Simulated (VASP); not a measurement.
# HfRu (Pm-3m) in VASP: a series of runs, part 2 of 2

VASP 6.6.1.

## Step 3: Single point, PBEsol

This run uses another cell than the first one, of 16.90 Å³/atom, 1.064 times its volume.

Input file INCAR:

```
SYSTEM = HfRu
  ALGO = Normal
  EDIFF = 1E-7
  ENCUT = 520
  GGA = PS
  ISIF = 2
  ISMEAR = -1
  LASPH = .TRUE.
  LCHARG = .TRUE.
  LELF = .TRUE.
  LREAL = .FALSE.
  LVHAR = .TRUE.
  LWAVE = .FALSE.
  NBANDS = 19
  NELM = 80
  PREC = Accurate
  SIGMA = 0.15
```

Input file KPOINTS:

```
k-points
0
G
  7 7 7
  0 0 0
```

Input file POSCAR:

```
HfRu
1.0
    3.2330000000      0.0000000000      0.0000000000
    0.0000000000      3.2330000000      0.0000000000
    0.0000000000      0.0000000000      3.2330000000
Hf Ru
1 1
Direct
    0.0000000000      0.0000000000      0.0000000000
    0.5000000000      0.5000000000      0.5000000000
```

Potentials or basis: VASP PAW PBE potentials, release 64 (Hf_pv, Ru_pv).

Run with:

```sh
cat potpaw_PBE.64/Hf_pv/POTCAR potpaw_PBE.64/Ru_pv/POTCAR > POTCAR
mpirun -np 1 vasp_std > vasp.out
```

OUTCAR:

```text
SYSTEM = HfRu
   EDIFF = 1E-7
   ENCUT = 520
   GGA = PS
   ISIF = 2
   ISMEAR = -1
   LASPH = .TRUE.
   LREAL = .FALSE.
   NELM = 80
   PREC = Accurate

 ion  position               nearest neighbor table
   1  0.000  0.000  0.000-   2 2.80   2 2.80   2 2.80   2 2.80   2 2.80   2 2.80   2 2.80   2 2.80

   2  0.500  0.500  0.500-   1 2.80   1 2.80   1 2.80   1 2.80   1 2.80   1 2.80   1 2.80   1 2.80

  LATTYP: Found a simple cubic cell.
 ALAT       =     3.2330000000

  Lattice vectors:

 A1 = (   3.2330000000,   0.0000000000,   0.0000000000)
 A2 = (   0.0000000000,   3.2330000000,   0.0000000000)
 A3 = (   0.0000000000,   0.0000000000,   3.2330000000)

Analysis of symmetry for initial positions (statically):
=====================================================================
 Subroutine PRICEL returns:
 Original cell was already a primitive cell.

 Routine SETGRP: Setting up the symmetry group for a
 simple cubic supercell.

 Subroutine GETGRP returns: Found 48 space group operations
 (whereof 48 operations were pure point group operations)
 out of a pool of 48 trial point group operations.

The static configuration has the point symmetry O_h .

Analysis of symmetry for dynamics (positions and initial velocities):
=====================================================================
 Subroutine PRICEL returns:
 Original cell was already a primitive cell.

 Routine SETGRP: Setting up the symmetry group for a
 simple cubic supercell.

 Subroutine GETGRP returns: Found 48 space group operations
 (whereof 48 operations were pure point group operations)
 out of a pool of 48 trial point group operations.

The dynamic configuration has the point symmetry O_h .

 Subroutine INISYM returns: Found 48 space group operations
 (whereof 48 operations are pure point group operations),
 and found     1 'primitive' translations

----------------------------------------------------------------------------------------

                                     Primitive cell

  volume of cell :      33.7923

  direct lattice vectors                    reciprocal lattice vectors
     3.233000000  0.000000000  0.000000000     0.309310238  0.000000000  0.000000000
     0.000000000  3.233000000  0.000000000     0.000000000  0.309310238  0.000000000
     0.000000000  0.000000000  3.233000000     0.000000000  0.000000000  0.309310238

  length of vectors
     3.233000000  3.233000000  3.233000000     0.309310238  0.309310238  0.309310238

  position of ions in fractional coordinates (direct lattice)
     0.000000000  0.000000000  0.000000000
     0.500000000  0.500000000  0.500000000

  ion indices of the primitive-cell ions
   primitive index   ion index
                 1           1
                 2           2

----------------------------------------------------------------------------------------

 KPOINTS: k-points

Automatic generation of k-mesh.
 Grid dimensions read from file:
 generate k-points for:    7    7    7

 Generating k-lattice:

  Cartesian coordinates                     Fractional coordinates (reciprocal lattice)
     0.044187177  0.000000000  0.000000000     0.142857143  0.000000000  0.000000000
     0.000000000  0.044187177  0.000000000     0.000000000  0.142857143  0.000000000
     0.000000000  0.000000000  0.044187177     0.000000000  0.000000000  0.142857143

  Length of vectors
     0.044187177  0.044187177  0.044187177

  Shift w.r.t. Gamma in fractional coordinates (k-lattice)
     0.000000000  0.000000000  0.000000000

 Subroutine IBZKPT returns following result:
 ===========================================

 Found     20 irreducible k-points:

 Following reciprocal coordinates:
            Coordinates               Weight
  0.000000  0.000000  0.000000      1.000000
  0.142857  0.000000  0.000000      6.000000
  0.285714  0.000000  0.000000      6.000000
  0.428571  0.000000  0.000000      6.000000
  0.142857  0.142857  0.000000     12.000000
  0.285714  0.142857  0.000000     24.000000
[... 12 lines left out ...]
  0.428571  0.428571  0.285714     24.000000
  0.428571  0.428571  0.428571      8.000000
   k-points           NKPTS =     20   k-points in BZ     NKDIM =     20   number of bands    NBANDS=     19
   number of dos      NEDOS =    301   number of ions     NIONS =      2
   total plane-waves  NPLWV =  13824
   dimension x,y,z NGX =    24 NGY =   24 NGZ =   24
   dimension x,y,z NGXF=    48 NGYF=   48 NGZF=   48
   ions per type =               1   1
   NGX,Y,Z   is equivalent  to a cutoff of  12.34, 12.34, 12.34 a.u.
   NGXF,Y,Z  is equivalent  to a cutoff of  24.68, 24.68, 24.68 a.u.
 SYSTEM =  HfRu
   PREC   = accura    normal or accurate (medium, high low for compatibility)
   ISTART =      0    job   : 0-new  1-cont  2-samecut
   ICHARG =      2    charge: 1-file 2-atom 10-const
   ISPIN  =      1    spin polarized calculation?
   LNONCOLLINEAR =      F non collinear calculations
   LSORBIT =      F    spin-orbit coupling
   LASPH  =      T    aspherical Exc in radial PAW
   ENCUT  =  520.0 eV  38.22 Ry    6.18 a.u.   6.01  6.01  6.01*2*pi/ulx,y,z
   NELM   =     80;   NELMIN=  2; NELMDL= -5     # of ELM steps
   EDIFF  = 0.1E-06   stopping-criterion for ELM
   LREAL  =      F    real-space projection
   EDIFFG = 0.1E-05   stopping-criterion for IOM
   NSW    =      0    number of steps for IOM
   IBRION =     -1    ionic relax: 0-MD 1-quasi-New 2-CG
   NFREE  =      0    steps in history (QN), initial steepest desc. (CG)
   ISIF   =      2    stress and relaxation
   ISYM   =      2    0-nonsym 1-usesym 2-fastsym
   POTIM  = 0.5000    time-step for ionic-motion
   TEBEG  =    0.0;   TEEND  =   0.0 temperature during run
   PSTRESS=    0.0 pullay stress
   NELECT =      24.0000    total number of electrons
   NUPDOWN=      -1.0000    fix difference up-down
   EMIN   =  10.00;   EMAX   =-10.00  energy-range for DOS
   EFERMI =   0.00;   METHOD = LEGACY
   ISMEAR =    -1;   SIGMA  =   0.15  broadening in eV -4-tet -1-fermi 0-gaus
   EFERMI_NEDOS =   21; number of points for ismear=-14 and -15
   IALGO  =     38    algorithm
   IMIX   =      4    mixing-type and parameters
     AMIX     =   0.40;   BMIX     =  1.00
     AMIX_MAG =   1.60;   BMIX_MAG =  1.00
  volume/ion in A,a.u.               =      16.90       114.02
  Fermi-wavevector in a.u.,A,eV,Ry     =   1.460628  2.760186 29.027123  2.133433
  Thomas-Fermi vector in A             =   2.577055
   LORBIT       =      0    0 simple, 1 ext, 2 COOP (PROOUT), +10 PAW based schemes
   GGA     = PS    functional components
   LHFCALC =     F    Hartree Fock is set to
   AEXX    =    0.0000 exact exchange contribution
   IVDW    =     0    specifies the selected vdW correction
   LEPSILON=     F    determine dielectric tensor
   LRPA    =     F    only Hartree local field effects (RPA)
 non-spin polarized calculation
  energy-cutoff  :      520.00
  volume of cell :       33.79
 maximum number of plane-waves:       928
   NGX = 13   NGY = 13   NGZ = 13

 number of electron      24.0000012 magnetization

 Free energy of the ion-electron system (eV)
  ---------------------------------------------------
  ext. energy  EPLUGINS =         0.00000000
  ---------------------------------------------------
  free energy    TOTEN  =       -22.26323550 eV

  energy without entropy =      -22.22557417  energy(sigma->0) =      -22.24440483

 E-fermi :   8.3335     XC(G=0): -12.8522

 val. band max:        8.0664168745   @ k =   0.4286   0.4286   0.1429
 cond. band min:       8.4590469741   @ k =   0.4286   0.4286   0.0000
 fundamental gap:      0.3926300995
 Fermi energy:         8.3335439643

 k-point     1 :       0.0000    0.0000    0.0000
  band No.  band energies     occupation
      1     -34.1408      2.00000
      2     -34.1408      2.00000
      3     -34.1408      2.00000
      4     -22.0475      2.00000
      5     -22.0475      2.00000
      6     -22.0475      2.00000
[... 11 lines left out ...]
     18      16.8151      0.00000
     19      16.8151      0.00000

 k-point     2 :       0.1429    0.0000    0.0000
  band No.  band energies     occupation
      1     -34.1560      2.00000
      2     -34.1385      2.00000
      3     -34.1385      2.00000
      4     -22.1253      2.00000
      5     -22.0457      2.00000
      6     -22.0457      2.00000
[... 388 lines left out ...]
 k-point    20 :       0.4286    0.4286    0.4286
  band No.  band energies     occupation
      1     -34.2056      2.00000
      2     -34.2043      2.00000
      3     -34.2043      2.00000
      4     -22.3499      2.00000
      5     -22.3499      2.00000
      6     -22.3447      2.00000
[... 11 lines left out ...]
     18      16.4476      0.00000
     19      18.6981      0.00000

------------------------ aborting loop because EDIFF is reached ----------------------------------------

  FORCE on cell =-STRESS in cart. coord.  units (eV):
  Direction    XX          YY          ZZ          XY          YZ          ZX
  --------------------------------------------------------------------------------------
  -------------------------------------------------------------------------------------
  Total       -1.1469210     -1.1469210     -1.1469210      0.0000000     -0.0000000      0.0000000
  in kB      -54.3784708    -54.3784708    -54.3784708      0.0000000     -0.0000000      0.0000000
  external PRESSURE =     -54.3784708 kB  Pullay stress =       0.0000000 kB

 VOLUME and BASIS-vectors are now :
 -----------------------------------------------------------------------------
  energy-cutoff  :      520.00
  volume of cell :       33.79
      direct lattice vectors                 reciprocal lattice vectors
     3.233000000  0.000000000  0.000000000     0.309310238  0.000000000  0.000000000
     0.000000000  3.233000000  0.000000000     0.000000000  0.309310238  0.000000000
     0.000000000  0.000000000  3.233000000     0.000000000  0.000000000  0.309310238

 POSITION                                       TOTAL-FORCE (eV/Angst)
 -----------------------------------------------------------------------------------
      0.00000      0.00000      0.00000         0.000000      0.000000      0.000000
      1.61650      1.61650      1.61650         0.000000      0.000000      0.000000
 -----------------------------------------------------------------------------------
    total drift:                                0.000000      0.000000     -0.000000

  FREE ENERGIE OF THE ION-ELECTRON SYSTEM (eV)
  ---------------------------------------------------
  free  energy   TOTEN  =       -22.2632355028 eV

  energy  without entropy=      -22.2255741658  energy(sigma->0) =      -22.24440483
```

Run time: 15 s. Hardware: 1 thread of Intel Xeon 8259CL, shared host; peak memory 0.15 GiB.

What came out:

| Quantity | Value |
| --- | --- |
| Free energy | -22.2632 eV |
| Pressure | -5.4 GPa |
| Band gap on the k mesh | zero (band 12 reaches 8.46 eV, above the bottom of band 13 at 7.69 eV) |

Levels at points of the mesh, in eV from the Fermi level:
```csv
k point,band 9,band 10,band 11,band 12,band 13,band 14,band 15,band 16
"(0.00, 0.00, 0.00)",-4.86,-1.54,-1.54,-1.54,2.16,2.16,5.73,5.73
```

Caveat: the PAW data sets were made with another functional, which shifts forces and pressure a little; spin-orbit coupling is left out, which moves the levels of the heavy elements.

## Step 4: Single point, PBEsol

This run uses another cell than the first one, of 17.23 Å³/atom, 1.085 times its volume.

Input file INCAR:

```
PREC = Accurate ; ENCUT = 520
EDIFF = 1E-7 ; ISMEAR = -1
SIGMA = 0.15 ; LREAL = F
LASPH = T ; NELM = 80
ALGO = Normal ; ISIF = 2
LWAVE = F ; LCHARG = F
GGA = PS ; NBANDS = 19
```

Input file KPOINTS:

```
regular mesh
0
Gamma
  7 7 7
```

Input file POSCAR:

```
HfRu
1.0
    3.2544112200      0.0000000000      0.0000000000
    0.0000000000      3.2544112200      0.0000000000
    0.0000000000      0.0000000000      3.2544112200
Hf Ru
1 1
Direct
    0.0000000000      0.0000000000      0.0000000000
    0.5000000000      0.5000000000      0.5000000000
```

Run with:

```sh
cat potpaw_PBE.64/Hf_pv/POTCAR potpaw_PBE.64/Ru_pv/POTCAR > POTCAR
mpirun -np 1 vasp_std > vasp.out
```

Run time: 12 s. Hardware: 1 thread of Intel Xeon 8259CL, shared host; peak memory 0.15 GiB.

It converged, with:

| Property | Result |
| --- | --- |
| Free energy | -22.2328 eV |
| Pressure | -9.1 GPa |
| Band gap on the k mesh | zero (band 12 reaches 8.20 eV, above the bottom of band 13 at 7.52 eV) |

Levels at points of the mesh, in eV from the Fermi level:
| k point | band 9 | band 10 | band 11 | band 12 | band 13 | band 14 | band 15 | band 16 |
| --- | --- | --- | --- | --- | --- | --- | --- | --- |
| (0.00, 0.00, 0.00) | -4.72 | -1.49 | -1.49 | -1.49 | 2.13 | 2.13 | 5.61 | 5.61 |

Caveat: the PAW data sets were made with another functional, which shifts forces and pressure a little; spin-orbit coupling is left out, which moves the levels of the heavy elements.

## Step 5: Summary

```tsv
cell	gap on the mesh (eV)	pressure (GPa)
a = 3.167 Å, 2 atoms	none	8.1
a = 3.233 Å, 2 atoms	none	-5.4
a = 3.254 Å, 2 atoms	none	-9.1
```

Alike in all rows: task single point; level PBEsol; potentials or basis VASP PAW PBE potentials, release 64 (Hf_pv, Ru_pv); no spin polarisation; k mesh 7 × 7 × 7; cutoff (eV) 520; smearing fermi-dirac 0.15 eV.

Caveats: the PAW data sets were made with another functional, which shifts forces and pressure a little; spin-orbit coupling is left out, which moves the levels of the heavy elements.

Total energies depend on the potentials used, so only differences within one code and one set of settings carry meaning.
